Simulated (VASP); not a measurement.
# Pt3Pb (Pm-3m) in VASP: settings compared, part 2 of 2

VASP 6.6.1. The steps go on from the part before.

### Step 3. Single point, LDA

This run uses another cell than the first one, of 16.46 Å³/atom.

File INCAR:

```
SYSTEM = Pt3Pb
ALGO = Normal
EDIFF = 1E-6
ENCUT = 520
ISIF = 2
ISMEAR = -1
LASPH = .TRUE.
LCHARG = .FALSE.
LREAL = .FALSE.
LWAVE = .FALSE.
NBANDS = 30
NELM = 60
PREC = Accurate
SIGMA = 0.05
```

File KPOINTS:

```
k-points
0
G
  5 5 5
  0 0 0
```

File POSCAR:

```
Pt3Pb
1.0
    4.0380880095      0.0000000000      0.0000000000
    0.0000000000      4.0380880095      0.0000000000
    0.0000000000      0.0000000000      4.0380880095
Pt Pb
3 1
Direct
    0.0000000000      0.5000000000      0.5000000000
    0.5000000000      0.0000000000      0.5000000000
    0.5000000000      0.5000000000      0.0000000000
    0.0000000000      0.0000000000      0.0000000000
```

Potentials or basis: VASP PAW LDA potentials, release 64 (Pt, Pb_d).

Command:

```
$ cat potpaw_LDA.64/Pt/POTCAR potpaw_LDA.64/Pb_d/POTCAR > POTCAR
$ mpirun -np 1 vasp_std > vasp.out
```

OUTCAR:

```text
SYSTEM = Pt3Pb
   EDIFF = 1E-6
   ENCUT = 520
   ISIF = 2
   ISMEAR = -1
   LASPH = .TRUE.
   LREAL = .FALSE.
   NELM = 60
   PREC = Accurate

 ion  position               nearest neighbor table
   1  0.000  0.500  0.500-   2 2.86   3 2.86   4 2.86   3 2.86   4 2.86   2 2.86   4 2.86   4 2.86
                             2 2.86   3 2.86   3 2.86   2 2.86
   2  0.500  0.000  0.500-   1 2.86   3 2.86   4 2.86   3 2.86   4 2.86   1 2.86   3 2.86   3 2.86
                             1 2.86   4 2.86   4 2.86   1 2.86
   3  0.500  0.500  0.000-   1 2.86   2 2.86   4 2.86   1 2.86   2 2.86   2 2.86   4 2.86   2 2.86
                             1 2.86   4 2.86   1 2.86   4 2.86
   4  0.000  0.000  0.000-   1 2.86   2 2.86   3 2.86   1 2.86   2 2.86   1 2.86   3 2.86   1 2.86
                             2 2.86   3 2.86   2 2.86   3 2.86

  LATTYP: Found a simple cubic cell.
 ALAT       =     4.0380880095

  Lattice vectors:

 A1 = (   4.0380880095,   0.0000000000,   0.0000000000)
 A2 = (   0.0000000000,   4.0380880095,   0.0000000000)
 A3 = (   0.0000000000,   0.0000000000,   4.0380880095)

Analysis of symmetry for initial positions (statically):
=====================================================================
 Subroutine PRICEL returns:
 Original cell was already a primitive cell.

 Routine SETGRP: Setting up the symmetry group for a
 simple cubic supercell.

 Subroutine GETGRP returns: Found 48 space group operations
 (whereof 48 operations were pure point group operations)
 out of a pool of 48 trial point group operations.

The static configuration has the point symmetry O_h .

Analysis of symmetry for dynamics (positions and initial velocities):
=====================================================================
 Subroutine PRICEL returns:
 Original cell was already a primitive cell.

 Routine SETGRP: Setting up the symmetry group for a
 simple cubic supercell.

 Subroutine GETGRP returns: Found 48 space group operations
 (whereof 48 operations were pure point group operations)
 out of a pool of 48 trial point group operations.

[... 109 lines left out ...]
     AMIX_MAG =   1.60;   BMIX_MAG =  1.00
  volume/ion in A,a.u.               =      16.46       111.09
  Fermi-wavevector in a.u.,A,eV,Ry     =   1.431254  2.704677 27.871358  2.048487
  Thomas-Fermi vector in A             =   2.551010
   LORBIT       =      0    0 simple, 1 ext, 2 COOP (PROOUT), +10 PAW based schemes
   GGA     = CA    functional components
   LHFCALC =     F    Hartree Fock is set to
   AEXX    =    0.0000 exact exchange contribution
   IVDW    =     0    specifies the selected vdW correction
   LEPSILON=     F    determine dielectric tensor
   LRPA    =     F    only Hartree local field effects (RPA)
 non-spin polarized calculation
  energy-cutoff  :      520.00
  volume of cell :       65.85
 maximum number of plane-waves:      1791
 NGX is ok and might be reduce to    30
   NGX = 15   NGY = 15   NGZ = 15

 number of electron      44.0000008 magnetization

 Free energy of the ion-electron system (eV)
  ---------------------------------------------------
  ext. energy  EPLUGINS =         0.00000000
  ---------------------------------------------------
  free energy    TOTEN  =       -27.14437172 eV

  energy without entropy =      -27.13203530  energy(sigma->0) =      -27.13820351

 E-fermi :  11.4301     XC(G=0): -13.3024

 val. band max:       11.3761269562   @ k =   0.4000   0.4000   0.4000
 cond. band min:      11.5408134403   @ k =   0.0000   0.0000   0.0000
 fundamental gap:      0.1646864841
 Fermi energy:        11.4300612916

 k-point     1 :       0.0000    0.0000    0.0000
  band No.  band energies     occupation
      1      -5.8947      2.00000
      2      -5.8947      2.00000
      3      -5.8371      2.00000
      4      -5.8371      2.00000
      5      -5.8371      2.00000
      6      -1.1334      2.00000
[... 319 lines left out ...]
     29      23.6318      0.00000
     30      23.6328      0.00000

------------------------ aborting loop because EDIFF is reached ----------------------------------------

  FORCE on cell =-STRESS in cart. coord.  units (eV):
  Direction    XX          YY          ZZ          XY          YZ          ZX
  --------------------------------------------------------------------------------------
  -------------------------------------------------------------------------------------
  Total        0.2800197      0.2800197      0.2800197     -0.0000000      0.0000000     -0.0000000
  in kB        6.8135252      6.8135252      6.8135252     -0.0000000      0.0000000     -0.0000000
  external PRESSURE =       6.8135252 kB  Pullay stress =       0.0000000 kB

 VOLUME and BASIS-vectors are now :
 -----------------------------------------------------------------------------
  energy-cutoff  :      520.00
  volume of cell :       65.85
      direct lattice vectors                 reciprocal lattice vectors
     4.038088010  0.000000000  0.000000000     0.247641953  0.000000000  0.000000000
     0.000000000  4.038088010  0.000000000     0.000000000  0.247641953  0.000000000
     0.000000000  0.000000000  4.038088010     0.000000000  0.000000000  0.247641953

 POSITION                                       TOTAL-FORCE (eV/Angst)
 -----------------------------------------------------------------------------------
      0.00000      2.01904      2.01904         0.000000      0.000000      0.000000
      2.01904      0.00000      2.01904         0.000000      0.000000      0.000000
      2.01904      2.01904      0.00000         0.000000      0.000000      0.000000
      0.00000      0.00000      0.00000         0.000000      0.000000      0.000000
 -----------------------------------------------------------------------------------
    total drift:                                0.000000      0.000000     -0.000000

  FREE ENERGIE OF THE ION-ELECTRON SYSTEM (eV)
  ---------------------------------------------------
  free  energy   TOTEN  =       -27.1443717182 eV

  energy  without entropy=      -27.1320352972  energy(sigma->0) =      -27.13820351
```

stdout:

```text
POSCAR found type information on POSCAR PtPb
 POSCAR found :  2 types and       4 ions
 scaLAPACK will be used
 LDA part: xc-table for (Slater(with rela. corr.)+CA(PZ))
 , standard interpolation
 POSCAR, INCAR and KPOINTS ok, starting setup
 FFT: planning ... GRIDC
 FFT: planning ... GRID_SOFT
 FFT: planning ... GRID
 WAVECAR not read
 entering main loop
```

Run time: 11 s. Hardware: 1 thread of Intel Xeon Platinum 8375C at 2.90GHz (Ice Lake), shared host; peak memory 0.15 GiB.

What came out:

```yaml
Free_energy: -27.1444 eV
Pressure: 0.7 GPa
Band_gap_on_the_k_mesh: zero (bands 22 and 23 overlap by 0.17 eV)
```

Caveat: spin-orbit coupling is left out, which moves the levels of the heavy elements.

### Step 4. Single point, PBEsol

This run uses another cell than the first one, of 16.81 Å³/atom.

File INCAR:

```
PREC = Accurate ; ENCUT = 520
EDIFF = 1E-7 ; ISMEAR = -1
SIGMA = 0.05 ; LREAL = F
LASPH = T ; NELM = 60
ALGO = Normal ; ISIF = 2
LWAVE = F ; LCHARG = F
GGA = PS ; NBANDS = 30
```

File KPOINTS:

```
regular mesh
0
Gamma
  5 5 5
```

File POSCAR:

```
Pt3Pb
1.0
    4.0665296022      0.0000000000      0.0000000000
    0.0000000000      4.0665296022      0.0000000000
    0.0000000000      0.0000000000      4.0665296022
Pt Pb
3 1
Direct
    0.0000000000      0.5000000000      0.5000000000
    0.5000000000      0.0000000000      0.5000000000
    0.5000000000      0.5000000000      0.0000000000
    0.0000000000      0.0000000000      0.0000000000
```

Potentials or basis: VASP PAW PBE potentials, release 64 (Pt, Pb_d).

Command:

```
$ cat potpaw_PBE.64/Pt/POTCAR potpaw_PBE.64/Pb_d/POTCAR > POTCAR
$ mpirun -np 1 vasp_std > vasp.out
```

Run time: 14 s. Hardware: 1 thread of Intel Xeon Platinum 8375C at 2.90GHz (Ice Lake), shared host; peak memory 0.17 GiB.

Results (log left out):

```
Free energy            : -25.2104 eV
Pressure               : -0.1 GPa
Band gap on the k mesh : zero (bands 22 and 23 overlap by 0.16 eV)
```

Levels at points of the mesh, in eV from the Fermi level:
```tsv
k point	band 18	band 19	band 20	band 21	band 22	band 23	band 24	band 25	band 26	band 27
(0.00, 0.00, 0.00)	-0.97	-0.97	-0.97	-0.38	0.10	0.10	0.10	1.56	6.09	6.09
```

Caveat: the PAW data sets were made with another functional, which shifts forces and pressure a little; spin-orbit coupling is left out, which moves the levels of the heavy elements.

### Step 5. Relaxation of cell and atoms, LDA

This run uses another cell than the first one, of 16.71 Å³/atom.

File INCAR:

```
SYSTEM = Pt3Pb
  ALGO = Normal
  EDIFF = 1E-6
  EDIFFG = -0.01
  ENCUT = 600
  IBRION = 2
  ISIF = 3
  ISMEAR = -1
  LASPH = .True.
  LCHARG = .False.
  LREAL = .False.
  LWAVE = .False.
  NELM = 100
  NSW = 80
  PREC = Accurate
  SIGMA = 0.05
```

File KPOINTS:

```
k-points
0
Gamma
  5 5 5
  0 0 0
```

File POSCAR:

```
Pt3Pb
1.0
    4.0580000000      0.0000000000      0.0000000000
    0.0000000000      4.0580000000      0.0000000000
    0.0000000000      0.0000000000      4.0580000000
Pt Pb
3 1
Direct
    0.0000000000      0.5000000000      0.5000000000
    0.5000000000      0.0000000000      0.5000000000
    0.5000000000      0.5000000000      0.0000000000
    0.0000000000      0.0000000000      0.0000000000
```

Potentials or basis: VASP PAW LDA potentials, release 64 (Pt, Pb_d).

Command:

```
$ cat potpaw_LDA.64/Pt/POTCAR potpaw_LDA.64/Pb_d/POTCAR > POTCAR
$ mpirun -np 1 vasp_std > vasp.out
```

Wall time 22 s (1 thread of Intel Xeon Platinum 8375C at 2.90GHz (Ice Lake), shared host); peak memory 0.17 GiB.

The run converged. Its results:

| Property | Result |
| --- | --- |
| Free energy | -27.1451 eV |
| Relaxed volume | 16.52 Å³/atom |
| Relaxed cell | a = 4.043 Å, b = 4.043 Å, c = 4.043 Å, α = 90.00°, β = 90.00°, γ = 90.00° |
| Space group after relaxing (to 0.1 Å) | Pm-3m (No. 221) |
| Energy gained by relaxing | 1.4 meV/atom |
| Ionic steps | 3 |
| Pressure after relaxing | 0.0 GPa |
| Band gap on the k mesh | zero (bands 22 and 23 overlap by 0.16 eV) |

Step by step:
```tsv
step	energy change (eV)	largest force (eV/Å)	pressure (GPa)	volume (Å³)
1	0.0000	0.0000	-2.40	66.82
2	0.0243	0.0000	5.97	64.43
3	-0.0056	0.0000	-0.02	66.09
```

Final structure:
```
Pt Pb
1.0
     4.04302    0.00000    0.00000
     0.00000    4.04302    0.00000
     0.00000    0.00000    4.04302
Pt Pb
3 1
Direct
  0.00000 0.50000 0.50000
  0.50000 0.00000 0.50000
  0.50000 0.50000 0.00000
  0.00000 0.00000 0.00000
```

Levels at points of the mesh, in eV from the Fermi level:
| k point | band 18 | band 19 | band 20 | band 21 | band 22 | band 23 | band 24 | band 25 | band 26 |
| --- | --- | --- | --- | --- | --- | --- | --- | --- | --- |
| (0.00, 0.00, 0.00) | -1.01 | -1.01 | -1.01 | -0.39 | 0.11 | 0.11 | 0.11 | 1.68 | 6.25 |

Caveat: spin-orbit coupling is left out, which moves the levels of the heavy elements. Zero-point motion and thermal expansion aren't in these numbers.

### Step 6. The runs side by side

| task | level | potentials or basis | cell | cutoff (eV) | gap on the mesh (eV) | pressure (GPa) |
| --- | --- | --- | --- | --- | --- | --- |
| single point | PBEsol+D3(BJ) | VASP PAW PBE potentials, release 64 (Pt, Pb_d) | a = 4.023 Å, 4 atoms | 520 | none | 0.0 |
| single point | LDA | VASP PAW LDA potentials, release 64 (Pt, Pb_d) | a = 4.038 Å, 4 atoms | 520 | none | 0.7 |
| single point | PBEsol | VASP PAW PBE potentials, release 64 (Pt, Pb_d) | a = 4.067 Å, 4 atoms | 520 | none | -0.1 |
| relaxation of cell and atoms | LDA | VASP PAW LDA potentials, release 64 (Pt, Pb_d) | relaxed from a = 4.058 Å, 4 atoms | 600 | none | 0.0 |

Alike in all rows: no spin polarisation; k mesh 5 × 5 × 5; smearing fermi-dirac 0.05 eV.

Caveats: spin-orbit coupling is left out, which moves the levels of the heavy elements; the PAW data sets were made with another functional, which shifts forces and pressure a little (at least some runs).

Total energies depend on the potentials used, so only differences within one code and one set of settings carry meaning.

The gap in the log of VASP goes by the Fermi energy; the results here count the filled bands.